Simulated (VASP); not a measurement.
Crystal: BaGaGeH.

```xyz
4
Lattice="4.3344 0.0000 0.0000 -2.1672 3.7537 0.0000 0.0000 0.0000 5.1895" Properties=species:S:1:pos:R:3 pbc="T T T"
Ba    0.0000    0.0000    0.0000
Ge    0.0000    2.5025    2.3026
Ga    2.1672    1.2512    2.8189
H     2.1672    1.2512    4.5304
```

| Item | Value |
| --- | --- |
| Program | VASP 6.6.1 |
| Task | relaxation of cell and atoms |
| Functional | PBE |
| Dispersion | rVV10 |
| Potentials or basis | VASP PAW PBE potentials, release 64 (Ba_sv, Ge_d, Ga_d, H_s) |
| Cutoff | 480 eV |
| k mesh | 5 × 5 × 4 |
| Occupations | fermi-dirac, width 0.1 eV |
| Spin | spin-orbit coupling, no magnetisation |

At the start: pressure 0.8 GPa; volume 21.11 Å³/atom.

Problem. Where does the relaxation end?

Solution. Over 13 steps the energy falls by 2.1 meV/atom and the volume is 21.35 Å³/atom (+1.2 %); space group P3m1 (No. 156, to 0.05 Å).

The path:
| step | energy change (eV) | largest force (eV/Å) | pressure (GPa) | volume (Å³) |
| --- | --- | --- | --- | --- |
| 1 | 0.0000 | 0.1558 | 0.84 | 84.43 |
| 2 | -0.0057 | 0.0866 | -0.02 | 85.79 |
| 3 | -0.0059 | 0.0757 | -0.12 | 86.01 |
| 4 | -0.0059 | 0.0726 | -0.28 | 86.06 |
| 5 | -0.0069 | 0.0578 | -0.17 | 85.95 |
| 6 | -0.0082 | 0.0258 | -0.10 | 85.69 |
| 7 | -0.0083 | 0.0227 | -0.12 | 85.64 |
| 8 | -0.0085 | 0.0181 | 0.06 | 85.31 |
| 9 | -0.0085 | 0.0178 | -0.02 | 85.35 |
| 10 | -0.0085 | 0.0186 | 0.10 | 85.33 |
| 11 | -0.0085 | 0.0178 | 0.04 | 85.34 |
| 12 | -0.0086 | 0.0129 | 0.01 | 85.38 |
| 13 | -0.0086 | 0.0097 | 0.00 | 85.41 |

Final structure:
```xyz
4
Lattice="4.3766 0.0000 0.0000 -2.1883 3.7902 0.0000 0.0000 0.0000 5.1487" Properties=species:S:1:pos:R:3 pbc="T T T"
Ba    0.0000    0.0000    5.1295
Ge    0.0000    2.5268    2.2775
Ga    2.1883    1.2634    2.7888
H     2.1883    1.2634    4.5288
```

Time and hardware: the VASP run behind this (4 atoms in its input) took 22 min of wall time on one MPI rank of Intel Xeon 6975P-C (Granite Rapids). Launch command: `mpirun -np 1 vasp_ncl > vasp.out`. The host was shared, so the time is rough.
